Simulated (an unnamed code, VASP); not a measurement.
## Si54SeN71 (Se_N) in two plane-wave programs

Aim: how closely do two programs agree when they are given the same cell, functional and k mesh? The cell is taken from a series of runs on this material, whose earlier steps may have relaxed, scaled, displaced or heated it; both programs get it as it stands.

Main program and level: unnamed code; plane waves, with VASP 6.6.1 beside it; PBEsol.

**1. The structure**

The cell holds 126 atoms: 54 Si, 71 N and 1 Se. Cell: a = 13.206 Å, b = 13.206 Å, c = 8.731 Å, α = 90.0°, β = 90.0°, γ = 120.0°. It derives from Si3N4 (Si3N4 (P6_3/m)). Nearest the centre at fractional (0.576, 0.453, 0.583): Se126 at 0.72 Å, Si35 at 1.94 Å, Si53 at 1.94 Å, Si32 at 2.53 Å, N84 at 2.88 Å, N107 at 2.88 Å, N80 at 2.94 Å, N99 at 2.94 Å.

**2. The unnamed code: single point, PBEsol**

The unnamed code runs on its PAW soft_1 files.

A single point takes one fixed geometry, so differences don't come from the geometry; what else differs is listed under the comparison.

input.yaml reads:

```yaml
crystal:
  checkpoint: "../qp1.relax.run"
  host: checkpoint
basis:
  ecutwfc: 420
  xc_grid: 2
hamiltonian:
  xc: pbesol
  pseudopotentials: { kind: paw, paw: { folder: soft_1 }, xc_functional: pbe }
kpoints:
  mp_grid: { grid: [2, 2, 2], shift: [0.5, 0.5, 0.5] }
scf:
  occupations: { method: fermi_dirac, width: 0.01 }
  max_iter: 80
output:
  forces: true
  eigenvalues: true
  charged_corrections: { defect_position: [0.576408, 0.453208, 0.583333] }
checkpoint:
  read: "../qp1.relax.run"
  write: "../qp1.point_neutral.run"
  compress: false
  write_wavefunctions: false
  write_every: 100000
magnetization:
  spin_polarized: true
  initial_magnetization: 1
  spin_locking: { lock_magnetization: hard }
```

Run with:

```sh
$ dft run input.yaml --threads 4 --pin off --max-ram 15073MiB --backend cpu --events-out ev --progress --plain --runs-dir out
```

Numbers of over 12 decimals in the logs are rounded to 6 here.

Output:

```text
checkpoint.read: neither the saved density nor the saved orbitals are used: the state is of another total charge, and does not settle where this run's electrons and spins go. The run starts from its atoms. Which states do: the manual's quickstart, A charge series.
crystal.checkpoint: the structure is that of <dir>, a `relax` run, at its step 12: its result, under pbesol at a charge of 1 e; 126 atoms read, 0 with a starting moment; this deck's charge is 0 e; no density is read with it (checkpoint.read); crystal.structure_sha256 for this input is
Engine: dft, aarch64-unknown-linux-gnu
Pseudopotentials: kind: paw
Pseudopotential: Si, paw, valence charge 4, recommended cutoff 420 eV (normal), soft_1/Si.paw
Pseudopotential: N, paw, valence charge 5, recommended cutoff 420 eV (normal), soft_1/N.paw
Pseudopotential: Se, paw, valence charge 16, recommended cutoff 420 eV (normal), soft_1/Se.paw
Functional definition: PBEsol
  exchange = pbesol_x
  correlation = pbesol_c
Crystal: 126 atoms, lattice volume = 1318.628 Å³
Basis set: ecut = 420 eV, 25805 PW (Γ), exchange–correlation on 180×180×120 points (8 copies of the dense FFT grid, shifted against one another)
Bands: 420, of which v1, the nominal top of the filled ones, is band 294 counted from 1 (293 counted from 0)
Symmetry: 1 space group operations
Space group: P1 (ITA 1), of the structure as read, at distance tolerance 1.1e-4 Å
Magnetic group: BNS 1.1 (UNI 1), of the structure as read, at distance tolerance 1.1e-4 Å
k-points: 4 of 8 (time reversal used)
Non-local potential: Si, projectors of the file, l = 0: 2, l = 1: 2, l = 2: 1
Non-local potential: N, projectors of the file, l = 0: 2, l = 1: 2, l = 2: 1
Non-local potential: Se, projectors of the file, l = 0: 2, l = 1: 2, l = 2: 3, l = 3: 1
PAW form: soft (Blöchl's): semilocal exchange-correlation on the pseudo side does not see the compensation charge
PAW frozen core: Si, regenerated for the run's functional, and the local potential with it (the file was generated under x = pbe(κ = 0.804, μ = 0.219515), c = pbe(β = 0.066725))
PAW frozen core: N, regenerated for the run's functional, and the local potential with it (the file was generated under x = pbe(κ = 0.804, μ = 0.219515), c = pbe(β = 0.066725))
PAW frozen core: Se, regenerated for the run's functional, and the local potential with it (the file was generated under x = pbe(κ = 0.804, μ = 0.219515), c = pbe(β = 0.066725))
PAW one-centre angular grid: Si, 110 points (default); XC on 64 Gauss nodes
PAW one-centre angular grid: N, 110 points (default); XC on 64 Gauss nodes
PAW one-centre angular grid: Se, 590 points (default); XC on 64 Gauss nodes
Initial density: superposition of atomic densities (chi_scale 0.1, normalization cell, long waves kept (reshape's long-wave potential 0.18 eV rms))
Starting moments: Σ|m| = 1 μB on 126 of 126 sites
Initial wavefunctions: pseudopotential atomic-orbital guess
Functional: x = pbesol(κ = 0.804, μ = 0.123457), c = pbesol(β = 0.046)
SCF iter   1: F=—  HF=-66096.785403 eV  |F-HF|=—  |Δ(HF+E_count)|=         —  Δρ=7.36e-2 (↑7.30e-2 ↓7.36e-2)  dr2=2.98e2  dr2_m=2.62e-2  M=1.000 μB ∫|m|=1.003 μB  β_m=0.30  ethr=3.10e-3  ⟨swp⟩=6.0  Hψ=15164  notcnv=0  defer=432
preconditioner: auto → Resta (q_TF=auto, 2.384 Å⁻¹)  ε∞=3.6  [insulator: Δε(μ)=0.120 eV  Ē_g=15.273 eV  σ=0.010 eV  W_gap=1.00  n_scr=282 (ndim 8)  ℏωp=24.6 eV  f_vac=0.009  D(μ)=0.30/eV (n_scr^D=0)  ε∞_Penn≈3.6]
spin=Collinear: Resta preconditioning applied to the charge; magnetization (m = ρ↑ − ρ↓) channel mixes plain (no charge-response kernel on spin).
SCF iter   2: F=—  HF=-66024.918839 eV  |F-HF|=—  |Δ(HF+E_count)|=    7.19e1  Δρ=3.76e-2 (↑3.72e-2 ↓3.76e-2)  dr2=7.55e1  dr2_m=1.03e-2  M=1.000 μB ∫|m|=1.004 μB  β_m=0.44  ethr=3.10e-3  ⟨swp⟩=3.0  Hψ=6246  notcnv=0  defer=962
SCF iter   3: F=—  HF=-66003.562070 eV  |F-HF|=—  |Δ(HF+E_count)|=    2.14e1  Δρ=1.38e-2 (↑1.38e-2 ↓1.38e-2)  dr2=5.30e0  dr2_m=4.20e-3  M=1.000 μB ∫|m|=1.327 μB  β_m=0.69  ethr=3.10e-3  ⟨swp⟩=3.8  Hψ=5486  notcnv=0  defer=948
SCF iter   4: F=—  HF=-66002.678750 eV  |F-HF|=—  |Δ(HF+E_count)|=   8.83e-1  Δρ=1.77e-3 (↑1.51e-3 ↓1.77e-3)  dr2=1.55e-1  dr2_m=1.88e-3  M=1.000 μB ∫|m|=1.235 μB  β_m=0.72  ethr=9.03e-4  ⟨swp⟩=2.5  Hψ=4792  notcnv=0  defer=948
SCF iter   5: F=—  HF=-66002.700857 eV  |F-HF|=—  |Δ(HF+E_count)|=   2.21e-2  Δρ=6.47e-4 (↑6.37e-4 ↓6.47e-4)  dr2=2.85e-2  dr2_m=6.55e-4  M=1.000 μB ∫|m|=1.152 μB  β_m=0.84  ethr=2.64e-5  ⟨swp⟩=5.5  Hψ=4622  notcnv=0  defer=948
SCF iter   6: F=—  HF=-66002.715974 eV  |F-HF|=—  |Δ(HF+E_count)|=   1.51e-2  Δρ=3.16e-4 (↑3.16e-4 ↓2.50e-4)  dr2=7.52e-3  dr2_m=7.63e-5  M=1.000 μB ∫|m|=1.109 μB  β_m=0.89  ethr=4.86e-6  ⟨swp⟩=5.5  Hψ=4182  notcnv=0  defer=948
[...]
k-point 2 ↑: bands = [... 290 lower, 8.0388, 8.0973, 8.1356, 12.5337, 12.6732, 12.7855, 12.8253, 12.9071, ... 122 higher]
  k-point 3 ↓: bands = [... 290 lower, 8.0521, 8.1013, 8.1402, 12.6767, 12.7568, 12.8306, 12.8546, 12.9730, ... 122 higher]
```

Wall time 9.1 min (4 threads of Arm Neoverse V1, shared host); peak memory 10 GiB.

**3. VASP: single point, PBEsol**

The same cell, functional, mesh and smearing now go to VASP, with its own data sets.

Lines of VASP's logs that name or quote its potential files are left out.

INCAR reads:

```
SYSTEM = Si54SeN71
PREC = Accurate
ENCUT = 520
EDIFF = 1E-06
NELM = 200
ISMEAR = -1
SIGMA = 0.01
LREAL = Auto
ALGO = Normal
GGA = PS
NBANDS = 384
ISPIN = 2
MAGMOM = 0 0 0 0 0 0 0 0 0 0 0 0 0 0.01 0 0 0.01 0 0 0 0 0 0 0 0 0 0 0 0 0.01 0 0.01 0 0 0.01 0 0 0 0 0 0 0 0 0 0 0 0 0 0 0.01 0 0 0.01 0 0 0 -0 0 -0 -0 0 0 0 0 -0 0 0 -0 -0 0 0 0 0 -0 -0 0 0.01 0 0 0 0 0 -0 -0 0 0 0 0 0 0 0 -0 -0 -0 0 0 0 0 -0 0 0 0 0 -0 0 -0 -0 0 0 0 0 0 0 0 -0 -0 0 0 0 0 0 -0 0 0.01 0 0.01
LORBIT = 11
LWAVE = .FALSE.
LCHARG = .FALSE.
ISIF = 2
ISYM = 0
NUPDOWN = 1
LASPH = .TRUE.
GGA_COMPAT = .FALSE.
KPAR = 4
```

POSCAR reads:

```
Si54SeN71
1.0
   11.4366858822      6.6029736727      0.0000000000
  -11.4366858822      6.6029736727      0.0000000000
    0.0000000000      0.0000000000      8.7307673276
Si N Se
54 71 1
Direct
    0.0217124836      0.8100097927      0.2501983776
    0.3523630149      0.4726002829      0.2501417714
[... 9 atom lines left out ...]
    0.8667677570      0.5516292570      0.2476617043
[... 1 atom line left out ...]
    0.4510945302      0.3113923576      0.2501897072
[... 2 atom lines left out ...]
    0.6490955555      0.5256328220      0.0833815414
[... 2 atom lines left out ...]
    0.3512361046      0.4726692622      0.5833910070
    0.6863385643      0.1410849331      0.5833885394
[... 1 atom line left out ...]
    0.5455401419      0.6858478658      0.4166555695
    0.8789354814      0.3552724147      0.4169355071
[... 1 atom line left out ...]
    0.4717925893      0.1138927963      0.4140131059
    0.8092672626      0.7905426915      0.4167310053
    0.1800622248      0.2115909026      0.5833954882
[... 1 atom line left out ...]
    0.8639357773      0.5525287233      0.5833830146
[... 1 atom line left out ...]
    0.3929640041      0.2541421651      0.5833946495
[... 2 atom lines left out ...]
    0.6577317411      0.5359109923      0.3987459540
[... 2 atom lines left out ...]
    0.3523624183      0.4725995446      0.9166424961
[... 2 atom lines left out ...]
    0.5455401244      0.6858464183      0.7501034148
    0.8789340204      0.3552713058      0.7498155251
[... 1 atom line left out ...]
    0.4717923604      0.1138926602      0.7527478224
    0.8092669743      0.7905362822      0.7500304696
[... 2 atom lines left out ...]
    0.8667569305      0.5516230313      0.9191044130
[... 1 atom line left out ...]
    0.4510960541      0.3113939423      0.9166054203
[... 2 atom lines left out ...]
    0.6577248626      0.5359045129      0.7679976794
[... 2 atom lines left out ...]
    0.3316853385      0.3323915842      0.2515632335
[... 3 atom lines left out ...]
    0.6674241587      0.6654573848      0.0833686065
[... 7 atom lines left out ...]
    0.4557659277      0.2428197326      0.0833928053
[... 8 atom lines left out ...]
    0.5774167558      0.4507720492      0.2464893146
[... 1 atom line left out ...]
    0.0039025836      0.6708821793      0.5834054411
    0.3197423674      0.3287151190      0.5834233726
[... 3 atom lines left out ...]
    0.6680853956      0.6693917535      0.4158340390
    0.2124772184      0.4569424964      0.5833846513
    0.5459034324      0.1229639005      0.5833822279
    0.8818827134      0.7926294794      0.5833785337
[... 1 atom line left out ...]
    0.4249255019      0.5445606132      0.4176398169
[... 2 atom lines left out ...]
    0.4372668214      0.2249796538      0.4082517942
[... 1 atom line left out ...]
    0.2301748503      0.1056093453      0.5833766759
    0.5434937376      0.7564145473      0.5833849454
    0.8756674414      0.4267329374      0.5833814554
[... 2 atom lines left out ...]
    0.7976155755      0.5571931208      0.4119059617
[... 3 atom lines left out ...]
    0.3316860506      0.3323944419      0.9152798331
[... 3 atom lines left out ...]
    0.6680843169      0.6693883039      0.7508960114
[... 4 atom lines left out ...]
    0.4249341714      0.5445479799      0.7491450393
[... 2 atom lines left out ...]
    0.4372568987      0.2249740004      0.7585324953
[... 6 atom lines left out ...]
    0.7976138750      0.5572049336      0.7548548189
[... 1 atom line left out ...]
    0.5774236598      0.4507739203      0.9202605248
[... 1 atom line left out ...]
    0.5883300463      0.4057875723      0.5833726528
```

KPOINTS reads:

```
Points of the shifted mesh
8
Reciprocal
 0.2500000000  0.2500000000  0.2500000000 1
 0.2500000000  0.2500000000  0.7500000000 1
 0.2500000000  0.7500000000  0.2500000000 1
 0.2500000000  0.7500000000  0.7500000000 1
 0.7500000000  0.2500000000  0.2500000000 1
 0.7500000000  0.2500000000  0.7500000000 1
 0.7500000000  0.7500000000  0.2500000000 1
 0.7500000000  0.7500000000  0.7500000000 1
```

The projector-augmented-wave data sets are Si, N and Se (PBE family, release 64).

Run with:

```sh
$ mpirun -np 16 vasp_std
```

Output:

```text
[banner, memory and clock lines left out]
running   16 mpi-ranks, on    1 nodes
[...]
|                                                                             |
|           W    W    AA    RRRRR   N    N  II  N    N   GGGG   !!!           |
|           W    W   A  A   R    R  NN   N  II  NN   N  G    G  !!!           |
|           W    W  A    A  R    R  N N  N  II  N N  N  G       !!!           |
|           W WW W  AAAAAA  RRRRR   N  N N  II  N  N N  G  GGG   !            |
|           WW  WW  A    A  R   R   N   NN  II  N   NN  G    G                |
|           W    W  A    A  R    R  N    N  II  N    N   GGGG   !!!           |
|                                                                             |
|     For optimal performance we recommend to set                             |
|       NCORE = 2 up to number-of-cores-per-socket                            |
|     NCORE specifies how many cores store one orbital (NPAR=cpu/NCORE).      |
|     This setting can greatly improve the performance of VASP for DFT.       |
[...]
|                                                                             |
|     You enforced a specific xc type in the INCAR file but a different       |
|     [... a line on the potential file left out ...]
|     I HOPE YOU KNOW WHAT YOU ARE DOING!                                     |
|                                                                             |

 LDA part: xc-table for (Slater+PW92), standard interpolation
 POSCAR, INCAR and KPOINTS ok, starting setup
[...]
entering main loop
       N       E                     dE             d eps       ncg     rms          rms(c)
DAV:   1     0.271137893091E+04    0.27114E+04   -0.28459E+05 12368   0.139E+03
DAV:   2    -0.943033223144E+03   -0.36544E+04   -0.35059E+04 15040   0.299E+02
DAV:   3    -0.120662945453E+04   -0.26360E+03   -0.26127E+03 15000   0.821E+01
DAV:   4    -0.121257065225E+04   -0.59412E+01   -0.59059E+01 15416   0.126E+01
[...]
DAV:  18    -0.107132103158E+04   -0.58839E-05   -0.61488E-06 12240   0.417E-03    0.386E-03
DAV:  19    -0.107132103273E+04   -0.11447E-05   -0.16081E-06 10368   0.253E-03    0.229E-03
DAV:  20    -0.107132103282E+04   -0.94587E-07   -0.70367E-07  9080   0.138E-03
   1 F= -.10713210E+04 E0= -.10713209E+04  d E =-.183573E-03  mag=     1.0000
```

OUTCAR, selected parts (step 3):

```text
 magnetization (x)
# of ion       s       p       d       tot
------------------------------------------
    1        0.001   0.001   0.000   0.002
    2        0.001   0.001   0.000   0.002
    3        0.000   0.002   0.000   0.002
    4        0.001   0.001   0.000   0.002
    5        0.000   0.003   0.000   0.004
    6        0.002   0.001   0.000   0.003
[...]
124        0.010   0.001   0.000   0.011
  125        0.000   0.000   0.000   0.000
  126        0.003   0.001   0.009   0.012
--------------------------------------------------
tot          0.149   0.131   0.009   0.288
```

The run ends at a pressure of 2.70 GPa, with forces up to 0.61 eV/Å.

**4. Differences**

Known differences besides the potentials themselves: VASP starts from the moments at which the unnamed code ended; the data sets hold 587 valence electrons in the unnamed code (on its PAW soft_1 files) and 577 in VASP; the cutoff is 420 eV in the unnamed code and 520 eV in VASP (PREC = Accurate, projectors in real space); the unnamed code makes its cores anew for this functional, VASP keeps those of its PBE data sets. Total energies have different zeros and are not compared.

The two programs side by side:

| quantity | unnamed code | VASP | difference |
| --- | --- | --- | --- |
| total moment, fixed by the input (μB) | 1.00 | 1.00 | 0.00 |

Forces on 10 of the 126 atoms, those with the largest forces and the largest differences (eV/Å; atoms numbered as in POSCAR):

| atom | unnamed code x, y, z | VASP x, y, z |
| --- | --- | --- |
| Si17 | 0.012, 0.527, 0.000 | 0.014, 0.533, 0.000 |
| Si26 | -0.425, -0.002, 0.262 | -0.422, 0.002, 0.267 |
| Si32 | 0.599, 0.087, -0.001 | 0.607, 0.078, -0.001 |
| Si35 | 0.064, 0.319, -0.301 | 0.060, 0.330, -0.304 |
| Si44 | -0.425, -0.002, -0.262 | -0.425, 0.001, -0.266 |
| Si53 | 0.063, 0.319, 0.300 | 0.057, 0.330, 0.305 |
| N60 | -0.406, 0.176, 0.000 | -0.402, 0.173, 0.001 |
| N77 | -0.008, -0.356, 0.022 | -0.008, -0.372, 0.019 |
| N80 | -0.266, -0.030, -0.001 | -0.289, -0.009, -0.001 |
| Se126 | -0.169, -0.381, 0.000 | -0.146, -0.414, 0.002 |

The forces differ by 4.4 meV/Å r.m.s., which is 3.4 % of the r.m.s. force of 0.129 eV/Å (both taken over all components).

**5. Outcome**

| Item | Value |
| --- | --- |
| r.m.s. force difference (single point, PBEsol) | 4.4 meV/Å |

**Reading.** The r.m.s. force difference is 4.4 meV/Å (single point, PBEsol), within the 12 meV/Å picked in this series as the mark of a large difference. The data sets hold unlike numbers of valence electrons (587 in the unnamed code and 577 in VASP), so part of the differences may come from the potentials. Such differences can come from data sets, numerical settings and the points named under the comparisons, not from the functional's error against experiment.

[Lines on the potential files, build, host, timing and source positions are cut from VASP's logs without a mark.]

[Logs are printed without paths, hosts, clocks, repeated set-up lines and the standing remarks that a program may print on its own settings, such as how far it seeks lower states.]

[Hosts, paths, dates, database ids (printed as entryN), source tags and the programs' standing remarks are cut or masked in the printed files.]

[VASP runs that did not converge can be left out without a line of their own.]
